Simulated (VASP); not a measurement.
Wanted: the native input for a VASP 6.6.1 run.

* Task: single point
* Functional: PBE
* Potentials or basis: VASP PAW PBE potentials, release 64 (Pt, In_d, Sr_sv)
* Cutoff: 520 eV
* k mesh: 3 × 3 × 2
* Occupations: fermi-dirac, width 0.1 eV
* Spin: no spin polarisation
* Dipole correction: no
* Further INCAR settings: ALGO = Fast; EDIFF = 1e-07; NBANDS = 58

The structure of Sr3In2Pt4 (a cell with a defect) lies in POSCAR:

```
Sr3In2Pt4
1.0
    5.1851640000      3.0248470000      0.0000000000
    5.1851640000     -3.0248470000      0.0000000000
    1.9106130000      0.0000000000     -8.1651890000
Pt In Sr
4 2 3
Direct
    0.2777385874      0.9868005664      0.9962860627
    0.0209058949      0.7106687159      0.4984539856
    0.7105456524     -0.0072205685      0.0149188218
    1.0099341185      0.2837314378      0.4844717005
    0.0867446386      0.9040795319      0.7466876762
    0.8752437185      0.1204547986      0.2537766119
    0.7793212771      0.5165175716      0.8335105287
    0.5109884379      0.7840052218      0.3750662722
    0.2112687869      0.4927782318      0.1423259155
```

These files were run (other wordings do the same):

INCAR

```
SYSTEM = Sr3In2Pt4
PREC     = Accurate       ! precision mode
ENCUT    = 520            ! plane-wave cutoff, eV
EDIFF    = 1E-7           ! SCF threshold, eV
ISMEAR   = -1             ! smearing method
SIGMA    = 0.1            ! smearing width, eV
LREAL    = .FALSE.        ! projectors in reciprocal space
LASPH    = .TRUE.         ! aspherical terms in the spheres
NELM     = 100            ! most SCF steps
ALGO     = Fast           ! electronic algorithm
ISIF     = 2              ! what is computed and relaxed
LWAVE    = .FALSE.        ! write WAVECAR
LCHARG   = .FALSE.        ! write CHGCAR
GGA      = PE             ! functional
NBANDS   = 58             ! bands
```

KPOINTS

```
regular mesh
0
G
  3 3 2
  0 0 0
```

Potentials or basis: VASP PAW PBE potentials, release 64 (Pt, In_d, Sr_sv).

The run is started by

```bash
$ cat potpaw_PBE.64/Pt/POTCAR potpaw_PBE.64/In_d/POTCAR potpaw_PBE.64/Sr_sv/POTCAR > POTCAR
$ mpirun -np 1 vasp_std > vasp.out
```

It gave:

| Item | Value |
| --- | --- |
| Pressure | -1.5 GPa |
| Largest force | 0.015 eV/Å |
| Band gap on the k mesh | none (metal or under the smearing width) |

Caveat: the k mesh is coarse (spacing up to 0.40 Å⁻¹), so the values aren't converged.

Run time: 10 min on 1 thread of Intel(R) Xeon(R) Platinum 8488C (Sapphire Rapids), on a shared host, peak memory 0.46 GiB.
